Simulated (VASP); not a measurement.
# Li7Ca4Si4 (a cell with a defect) in VASP: a series of runs, part 2 of 3

VASP 6.6.1.

## 3. Single point, PBE+D3(BJ)

File INCAR:

```
ALGO = Normal ; EDIFF = 1E-6
ENCUT = 650 ; GGA = PE
GGA_COMPAT = F ; ISIF = 2
ISMEAR = -1 ; IVDW = 12
LASPH = T ; LCHARG = F
LREAL = F ; LWAVE = F
NBANDS = 52 ; NELM = 120
PREC = Accurate ; SIGMA = 0.05
```

File KPOINTS:

```
k-points
0
Gamma
  1 1 1
```

File POSCAR:

```
Li7Ca4Si4
1.0
    6.6710360000      0.0000000000      0.0000000000
    0.0000000000      6.6710360000      0.0000000000
    0.0000000000      0.0000000000      6.6710360000
Li Ca Si
7 4 4
Direct
    0.2685789733      0.1740659172      0.1595404372
    0.5009416828      0.5126939804      0.7242952969
    0.2739154758      0.2239382309      0.5335752948
    0.9977011067      0.3118406197      0.6184496681
    0.0411630218      0.9036827263      0.2518199572
    0.3909437754      0.8755461670      0.6286729677
    0.6375321614      0.2199508442      0.4313123179
    0.4513242021      0.5318514246      0.2030868968
   -0.1516705951     -0.2195760898      0.6159912793
   -0.0683701902      0.3969398456      0.0916199523
    0.6557602148     -0.1081391256      0.1123363747
    0.1630031677      0.0609200730     -0.1440256056
    0.2153188800      0.7060822337     -0.0551488554
    0.6413846365      0.1894008667      0.8112533046
    0.1758947186      0.6198587446      0.4545021193
```

Potentials or basis: VASP PAW PBE potentials, release 64 (Li_sv, Ca_sv, Si).

The run is started by

```sh
cat potpaw_PBE.64/Li_sv/POTCAR potpaw_PBE.64/Ca_sv/POTCAR potpaw_PBE.64/Si/POTCAR > POTCAR
mpirun -np 1 vasp_gam > vasp.out
```

OUTCAR:

```text
EDIFF = 1E-6
   ENCUT = 650
   GGA = PE
   ISIF = 2
   ISMEAR = -1
   IVDW = 12
   LASPH = T
   LREAL = F
   NELM = 120
   PREC = Accurate
 IVDW          = 12

 ion  position               nearest neighbor table
   1  0.269  0.174  0.160-  12 2.27   5 2.44   3 2.52   8 2.70  10 2.73
   2  0.501  0.513  0.724-  14 2.42  13 2.73
   3  0.274  0.224  0.534-   4 2.01   1 2.52   7 2.52  12 2.52   6 2.53  15 2.77
   4  0.998  0.312  0.618-   3 2.01  12 2.56  15 2.61  14 2.82
   5  0.041  0.904  0.252-   1 2.44  15 2.49  13 2.70  11 2.74   9 2.87
   6  0.391  0.876  0.629-  12 2.48  15 2.51   3 2.53  13 2.66
   7  0.638  0.220  0.431-   3 2.52  14 2.54   8 2.86
   8  0.451  0.532  0.203-  15 2.56  13 2.61   1 2.70  11 2.83   7 2.86
   9  0.848  0.780  0.616-  15 2.66   5 2.87
  10  0.932  0.397  0.092-   1 2.73  13 2.97  14 3.03  12 3.14
  11  0.656  0.892  0.112-   5 2.74  14 2.83   8 2.83
  12  0.163  0.061  0.856-   1 2.27  13 2.47   6 2.48   3 2.52   4 2.56  10 3.14
  13  0.215  0.706  0.945-  12 2.47   8 2.61   6 2.66   5 2.70   2 2.73  10 2.97
  14  0.641  0.189  0.811-   2 2.42   7 2.54   4 2.82  11 2.83  10 3.03
  15  0.176  0.620  0.455-   5 2.49   6 2.51   8 2.56   4 2.61   9 2.66   3 2.77

  LATTYP: Found a simple cubic cell.
 ALAT       =     6.6710360000

  Lattice vectors:

 A1 = (   6.6710360000,   0.0000000000,   0.0000000000)
 A2 = (   0.0000000000,   6.6710360000,   0.0000000000)
 A3 = (   0.0000000000,   0.0000000000,   6.6710360000)

Analysis of symmetry for initial positions (statically):
=====================================================================
 Subroutine PRICEL returns:
 Original cell was already a primitive cell.

 Routine SETGRP: Setting up the symmetry group for a
 simple cubic supercell.

 Subroutine GETGRP returns: Found  1 space group operations
 (whereof  1 operations were pure point group operations)
[... 150 lines left out ...]
  energy-cutoff  :      650.00
  volume of cell :      296.88
 maximum number of plane-waves:      5538
 NGX is ok and might be reduce to    54
   NGX = 27   NGY = 27   NGZ = 27

 number of electron      77.0000006 magnetization

 Free energy of the ion-electron system (eV)
  ---------------------------------------------------
  ext. energy  EPLUGINS =         0.00000000
  ---------------------------------------------------
  free energy    TOTEN  =       -42.67728637 eV

  energy without entropy =      -42.60670910  energy(sigma->0) =      -42.64199773

 E-fermi :   3.6280     XC(G=0):  -8.7619

 val. band max:        2.9767837745   @ k =   0.0000   0.0000   0.0000
 cond. band min:       3.6282900653   @ k =   0.0000   0.0000   0.0000
 fundamental gap:      0.6515062907
 Fermi energy:         3.6279589919

 k-point     1 :       0.0000    0.0000    0.0000
  band No.  band energies     occupation
      1     -43.1145      2.00000
      2     -43.1042      2.00000
      3     -42.9371      2.00000
      4     -42.8957      2.00000
      5     -42.8593      2.00000
      6     -42.3705      2.00000
[... 42 lines left out ...]
     49       5.9093      0.00000
     50       6.1417      0.00000
 [bands above 50 left out]

------------------------ aborting loop because EDIFF is reached ----------------------------------------

 Edisp (eV)   -4.19501

 E8    (eV) :    -1.8761

  FORCE on cell =-STRESS in cart. coord.  units (eV):
  Direction    XX          YY          ZZ          XY          YZ          ZX
  --------------------------------------------------------------------------------------
  -------------------------------------------------------------------------------------
  Total       7.41169     5.09794    -0.79668    -3.93507    -2.48904    -3.04057
  in kB      39.99888    27.51219    -4.29944   -21.23651   -13.43268   -16.40912
  external pressure =       21.07 kB  Pullay stress =        0.00 kB

 VOLUME and BASIS-vectors are now :
 -----------------------------------------------------------------------------
  energy-cutoff  :      650.00
  volume of cell :      296.88
      direct lattice vectors                 reciprocal lattice vectors
     6.671036000  0.000000000  0.000000000     0.149901754  0.000000000  0.000000000
     0.000000000  6.671036000  0.000000000     0.000000000  0.149901754  0.000000000
     0.000000000  0.000000000  6.671036000     0.000000000  0.000000000  0.149901754

 POSITION                                       TOTAL-FORCE (eV/Angst)
 -----------------------------------------------------------------------------------
      1.79170      1.16120      1.06430         0.677914     -0.126723      0.468053
      3.34180      3.42020      4.83180        -0.489586     -0.026580     -0.018853
      1.82730      1.49390      3.55950         0.670586     -0.047869      0.043939
      6.65570      2.08030      4.12570        -0.982672      0.326455      0.241876
      0.27460      6.02850      1.67990         0.873374     -0.160464     -0.206005
      2.60800      5.84080      4.19390         0.055057      0.242927     -0.053250
      4.25300      1.46730      2.87730         0.527413     -0.058237      0.471781
      3.01080      3.54800      1.35480         1.886007     -1.062656     -0.220284
      5.65924      5.20624      4.10930        -0.686156      0.638155      1.303707
      6.21494      2.64800      0.61120        -0.268404      0.175363     -0.078663
      4.37460      5.94964      0.74940        -0.396932      0.860333     -0.919734
      1.08740      0.40640      5.71024        -0.592469     -0.599983      0.124094
      1.43640      4.71030      6.30314        -1.203247      1.436223     -1.527916
      4.27870      1.26350      5.41190        -0.017054     -0.544655      0.096855
      1.17340      4.13510      3.03200        -0.053830     -1.052287      0.274399
 -----------------------------------------------------------------------------------
    total drift:                               -0.000010     -0.001131     -0.000616

  FREE ENERGIE OF THE ION-ELECTRON SYSTEM (eV)
  ---------------------------------------------------
  free  energy   TOTEN  =       -46.8722976079 eV

  energy  without entropy=      -46.8017203369  energy(sigma->0) =      -46.83700897
```

OSZICAR:

```text
N       E                     dE             d eps       ncg     rms          rms(c)
DAV:   1     0.890907733790E+03    0.89091E+03   -0.44654E+04   104   0.177E+03
DAV:   2     0.481636743545E+02   -0.84274E+03   -0.82089E+03   120   0.495E+02
DAV:   3    -0.282260799065E+02   -0.76390E+02   -0.74268E+02   164   0.111E+02
DAV:   4    -0.425428536540E+02   -0.14317E+02   -0.14159E+02   192   0.419E+01
DAV:   5    -0.444068274407E+02   -0.18640E+01   -0.18559E+01   168   0.141E+01    0.853E+00
DAV:   6    -0.428069030765E+02    0.15999E+01   -0.47249E+00   136   0.803E+00    0.466E+00
DAV:   7    -0.426942864507E+02    0.11262E+00   -0.98705E-01   152   0.329E+00    0.199E+00
DAV:   8    -0.426764887821E+02    0.17798E-01   -0.16219E-01   152   0.181E+00    0.530E-01
DAV:   9    -0.426764961509E+02   -0.73688E-05   -0.30277E-02   152   0.665E-01    0.245E-01
DAV:  10    -0.426770179008E+02   -0.52175E-03   -0.40937E-03   168   0.231E-01    0.131E-01
DAV:  11    -0.426772551065E+02   -0.23721E-03   -0.53492E-04   160   0.115E-01    0.370E-02
DAV:  12    -0.426772823797E+02   -0.27273E-04   -0.15813E-04   152   0.559E-02    0.145E-02
DAV:  13    -0.426772858239E+02   -0.34442E-05   -0.12828E-05   152   0.191E-02    0.521E-03
DAV:  14    -0.426772863669E+02   -0.54307E-06   -0.15535E-06    96   0.830E-03
   1 F= -.46872298E+02 E0= -.46837009E+02  d E =-.705773E-01
```

stdout:

```text
POSCAR found type information on POSCAR LiCaSi
 POSCAR found :  3 types and      15 ions
 scaLAPACK will be used
 LDA part: xc-table for (Slater+PW92), standard interpolation
 POSCAR, INCAR and KPOINTS ok, starting setup
 FFT: planning ... GRIDC
 FFT: planning ... GRID_SOFT
 FFT: planning ... GRID
 WAVECAR not read
 entering main loop
```

It took 62 s on 1 thread of Intel Xeon 8481C, shared host; peak memory 0.41 GiB.

What came out:

* Free energy: -46.8723 eV
* Pressure: 2.1 GPa
* Largest force: 2.418 eV/Å
* Band gap on the k mesh: zero (an odd number of electrons rules out a gap without spin polarisation)
* Dispersion energy per atom: -0.280 eV

Forces on the atoms (eV/Å):
```
Li   0.678 -0.127  0.468
Li  -0.490 -0.027 -0.019
Li   0.671 -0.048  0.044
Li  -0.983  0.326  0.242
Li   0.873 -0.160 -0.206
Li   0.055  0.243 -0.053
Li   0.527 -0.058  0.472
Ca   1.886 -1.063 -0.220
Ca  -0.686  0.638  1.304
Ca  -0.268  0.175 -0.079
Ca  -0.397  0.860 -0.920
Si  -0.592 -0.600  0.124
Si  -1.203  1.436 -1.528
Si  -0.017 -0.545  0.097
Si  -0.054 -1.052  0.274
```

Stress tensor (GPa, compression positive):
```
 4.00 -2.12 -1.64
-2.12  2.75 -1.34
-1.64 -1.34 -0.43
```

Caveat: the k points lie up to 0.94 Å⁻¹ apart, too coarse for converged energies and pressures of a metal.

## 4. Single point, PBE+D3(BJ)

File INCAR:

```
SYSTEM = Li7Ca4Si4
PREC     = Accurate       ! precision mode
ENCUT    = 650            ! plane-wave cutoff, eV
EDIFF    = 1E-6           ! SCF threshold, eV
ISMEAR   = -1             ! smearing method
SIGMA    = 0.05           ! smearing width, eV
LREAL    = .False.        ! projectors in reciprocal space
LASPH    = .True.         ! aspherical terms in the spheres
NELM     = 120            ! most SCF steps
ALGO     = Normal         ! electronic algorithm
ISIF     = 2              ! what is computed and relaxed
LWAVE    = .False.        ! write WAVECAR
LCHARG   = .False.        ! write CHGCAR
GGA      = PE             ! functional
IVDW     = 12             ! dispersion correction
NBANDS   = 52             ! bands
GGA_COMPAT= .False.
```

File KPOINTS:

```
Automatic mesh
0
Gamma
  1 1 1
  0 0 0
```

File POSCAR:

```
Li7Ca4Si4
1.0
    6.6710360000      0.0000000000      0.0000000000
    0.0000000000      6.6710360000      0.0000000000
    0.0000000000      0.0000000000      6.6710360000
Li Ca Si
7 4 4
Direct
    0.2349260295      0.1263371986      0.3712766653
    0.6211029291      0.7611111677      0.7982268421
    0.2450743783      0.2304589572      0.6721594667
    0.9165742772      0.2743651811      0.6598375425
    0.1057107172      0.8089448176      0.1281809902
    0.3442793593      0.8739422183      0.6270989993
    0.8948685032      0.1351514218      0.2665702898
    0.5296478688      0.4706165579      0.3279400681
   -0.0757153761     -0.1640075095      0.5645599874
   -0.1058756091      0.4926820962      0.0662265951
    0.5427043116     -0.0210611965      0.1162188302
    0.1088736442      0.0982156295     -0.0146154211
    0.2898950028      0.5595232884     -0.1709479607
    0.5955596702      0.1730465853      0.6951094253
    0.1337423453      0.4955002491      0.4395419242
```

Potentials or basis: VASP PAW PBE potentials, release 64 (Li_sv, Ca_sv, Si).

The run is started by

```sh
cat potpaw_PBE.64/Li_sv/POTCAR potpaw_PBE.64/Ca_sv/POTCAR potpaw_PBE.64/Si/POTCAR > POTCAR
mpirun -np 1 vasp_gam > vasp.out
```

OUTCAR:

```text
SYSTEM = Li7Ca4Si4
   PREC = Accurate
   ENCUT = 650
   EDIFF = 1E-6
   ISMEAR = -1
   LREAL = .False.
   LASPH = .True.
   NELM = 120
   ISIF = 2
   GGA = PE
   IVDW = 12
 IVDW          = 12

 ion  position               nearest neighbor table
   1  0.235  0.126  0.371-   3 2.13   7 2.37   6 2.51  15 2.59  12 2.71  11 2.84
   2  0.621  0.761  0.798-   6 2.30  13 2.59   9 2.60  11 2.62  14 2.84
   3  0.245  0.230  0.672-   1 2.13   4 2.21  14 2.37  12 2.44  13 2.45  15 2.47   6 2.49
   4  0.917  0.274  0.660-   3 2.21  14 2.26  15 2.54  12 2.78
   5  0.106  0.809  0.128-  12 2.15  10 2.57  13 2.87
   6  0.344  0.874  0.627-   2 2.30   3 2.49   1 2.51  13 2.52  14 2.65   9 2.84
   7  0.895  0.135  0.267-  12 2.37   1 2.37  10 2.73  11 2.76   9 2.82
   8  0.530  0.471  0.328-  15 2.75  10 3.00
   9  0.924  0.836  0.565-   2 2.60  15 2.79   7 2.82   6 2.84
  10  0.894  0.493  0.066-   5 2.57   7 2.73  15 2.96   8 3.00  12 3.04  13 3.11
  11  0.543  0.979  0.116-   2 2.62   7 2.76   1 2.84  14 3.11  12 3.13
  12  0.109  0.098  0.985-   5 2.15   7 2.37   3 2.44   1 2.71   4 2.78  10 3.04  11 3.13
  13  0.290  0.560  0.829-   3 2.45   6 2.52   2 2.59  15 2.83   5 2.87  10 3.11
  14  0.596  0.173  0.695-   4 2.26   3 2.37   6 2.65   2 2.84  11 3.11
  15  0.134  0.496  0.440-   3 2.47   4 2.54   1 2.59   8 2.75   9 2.79  13 2.83  10 2.96

  LATTYP: Found a simple cubic cell.
 ALAT       =     6.6710360000

  Lattice vectors:

 A1 = (   6.6710360000,   0.0000000000,   0.0000000000)
 A2 = (   0.0000000000,   6.6710360000,   0.0000000000)
 A3 = (   0.0000000000,   0.0000000000,   6.6710360000)

Analysis of symmetry for initial positions (statically):
=====================================================================
 Subroutine PRICEL returns:
 Original cell was already a primitive cell.

 Routine SETGRP: Setting up the symmetry group for a
 simple cubic supercell.

[... 154 lines left out ...]
 maximum number of plane-waves:      5538
 NGX is ok and might be reduce to    54
   NGX = 27   NGY = 27   NGZ = 27

 number of electron      77.0000008 magnetization

 Free energy of the ion-electron system (eV)
  ---------------------------------------------------
  ext. energy  EPLUGINS =         0.00000000
  ---------------------------------------------------
  free energy    TOTEN  =       -39.07264104 eV

  energy without entropy =      -38.99066612  energy(sigma->0) =      -39.03165358

 E-fermi :   3.3124     XC(G=0):  -8.7701

 val. band max:        3.3097359926   @ k =   0.0000   0.0000   0.0000
 cond. band min:       3.5761897200   @ k =   0.0000   0.0000   0.0000
 fundamental gap:      0.2664537274
 Fermi energy:         3.3124385936

 k-point     1 :       0.0000    0.0000    0.0000
  band No.  band energies     occupation
      1     -43.4149      2.00000
      2     -43.0411      2.00000
      3     -42.6574      2.00000
      4     -42.5955      2.00000
      5     -42.2865      2.00000
      6     -42.1600      2.00000
[... 42 lines left out ...]
     49       5.9122      0.00000
     50       5.9950      0.00000
 [bands above 50 left out]

------------------------ aborting loop because EDIFF is reached ----------------------------------------

 Edisp (eV)   -4.20263

 E8    (eV) :    -1.8824

  FORCE on cell =-STRESS in cart. coord.  units (eV):
  Direction    XX          YY          ZZ          XY          YZ          ZX
  --------------------------------------------------------------------------------------
  -------------------------------------------------------------------------------------
  Total      12.53283     6.54085    -3.31639    -0.10988    -3.77793    -4.13246
  in kB      67.63630    35.29923   -17.89766    -0.59298   -20.38846   -22.30177
  external pressure =       28.35 kB  Pullay stress =        0.00 kB

 VOLUME and BASIS-vectors are now :
 -----------------------------------------------------------------------------
  energy-cutoff  :      650.00
  volume of cell :      296.88
      direct lattice vectors                 reciprocal lattice vectors
     6.671036000  0.000000000  0.000000000     0.149901754  0.000000000  0.000000000
     0.000000000  6.671036000  0.000000000     0.000000000  0.149901754  0.000000000
     0.000000000  0.000000000  6.671036000     0.000000000  0.000000000  0.149901754

 POSITION                                       TOTAL-FORCE (eV/Angst)
 -----------------------------------------------------------------------------------
      1.56720      0.84280      2.47680        -0.098808      0.170009     -0.858446
      4.14340      5.07740      5.32500        -0.097529     -0.618664     -0.203579
      1.63490      1.53740      4.48400         0.087092      0.216751      0.960084
      6.11450      1.83030      4.40180         0.573563      0.765209      0.090040
      0.70520      5.39650      0.85510         0.751644     -1.150137      0.853603
      2.29670      5.83010      4.18340        -0.066280      0.028672      0.123364
      5.96970      0.90160      1.77830        -0.235419      0.247683      0.899036
      3.53330      3.13950      2.18770        -0.664575     -0.172299      0.764737
      6.16594      5.57694      3.76620        -0.299721      0.344193      0.795305
      5.96474      3.28670      0.44180         0.797493     -0.597290     -1.192677
      3.62040      6.53054      0.77530        -0.372763     -0.017152     -0.185851
      0.72630      0.65520      6.57354         0.910090      0.821229     -2.175895
      1.93390      3.73260      5.53064        -0.618114      0.344771      0.039331
      3.97300      1.15440      4.63710        -0.688075     -0.552615     -0.079626
      0.89220      3.30550      2.93220         0.021402      0.169640      0.170574
 -----------------------------------------------------------------------------------
    total drift:                               -0.000140     -0.000215      0.000156

  FREE ENERGIE OF THE ION-ELECTRON SYSTEM (eV)
  ---------------------------------------------------
  free  energy   TOTEN  =       -43.2752689197 eV

  energy  without entropy=      -43.1932940029  energy(sigma->0) =      -43.23428146
```

OSZICAR:

```text
N       E                     dE             d eps       ncg     rms          rms(c)
DAV:   1     0.904800991071E+03    0.90480E+03   -0.43684E+04   104   0.178E+03
DAV:   2     0.693483454496E+02   -0.83545E+03   -0.80787E+03   104   0.494E+02
DAV:   3    -0.226731838308E+02   -0.92022E+02   -0.86831E+02   176   0.120E+02
DAV:   4    -0.407084645185E+02   -0.18035E+02   -0.17645E+02   192   0.449E+01
DAV:   5    -0.429163283387E+02   -0.22079E+01   -0.22021E+01   168   0.158E+01    0.960E+00
DAV:   6    -0.392668898644E+02    0.36494E+01   -0.13454E+01   136   0.102E+01    0.453E+00
DAV:   7    -0.391232398732E+02    0.14365E+00   -0.19112E+00   152   0.463E+00    0.210E+00
DAV:   8    -0.390760229966E+02    0.47217E-01   -0.25524E-01   160   0.194E+00    0.819E-01
DAV:   9    -0.390715831184E+02    0.44399E-02   -0.47819E-02   160   0.744E-01    0.310E-01
DAV:  10    -0.390723047555E+02   -0.72164E-03   -0.12776E-02   160   0.333E-01    0.204E-01
DAV:  11    -0.390724884055E+02   -0.18365E-03   -0.42193E-03   144   0.144E-01    0.107E-01
DAV:  12    -0.390726132692E+02   -0.12486E-03   -0.55792E-04   152   0.790E-02    0.372E-02
DAV:  13    -0.390726386971E+02   -0.25428E-04   -0.67991E-05   160   0.368E-02    0.128E-02
DAV:  14    -0.390726407708E+02   -0.20737E-05   -0.93549E-06   144   0.140E-02    0.450E-03
DAV:  15    -0.390726410362E+02   -0.26544E-06   -0.11374E-06    64   0.546E-03
   1 F= -.43275269E+02 E0= -.43234281E+02  d E =-.819749E-01
```

stdout:

```text
POSCAR found type information on POSCAR LiCaSi
 POSCAR found :  3 types and      15 ions
 scaLAPACK will be used
 LDA part: xc-table for (Slater+PW92), standard interpolation
 POSCAR, INCAR and KPOINTS ok, starting setup
 FFT: planning ... GRIDC
 FFT: planning ... GRID_SOFT
 FFT: planning ... GRID
 WAVECAR not read
 entering main loop
```

Run time: 30 s. Hardware: 1 thread of Intel Xeon 8481C, shared host; peak memory 0.4 GiB.

What came out:

```yaml
Free_energy: -43.2753 eV
Pressure: 2.8 GPa
Largest_force: 2.497 eV/Å
Band_gap_on_the_k_mesh: zero (an odd number of electrons rules out a gap without spin polarisation)
Dispersion_energy_per_atom: -0.280 eV
```

Forces in eV/Å, atoms in the order of the input:
```
Li  -0.099  0.170 -0.858
Li  -0.098 -0.619 -0.204
Li   0.087  0.217  0.960
Li   0.574  0.765  0.090
Li   0.752 -1.150  0.854
Li  -0.066  0.029  0.123
Li  -0.235  0.248  0.899
Ca  -0.665 -0.172  0.765
Ca  -0.300  0.344  0.795
Ca   0.797 -0.597 -1.193
Ca  -0.373 -0.017 -0.186
Si   0.910  0.821 -2.176
Si  -0.618  0.345  0.039
Si  -0.688 -0.553 -0.080
Si   0.021  0.170  0.171
```

Caveat: the k points lie up to 0.94 Å⁻¹ apart, too coarse for converged energies and pressures of a metal.

(Part 2 of 3 ends here.)

The gap in the log of VASP goes by the Fermi energy; the results here count the filled bands.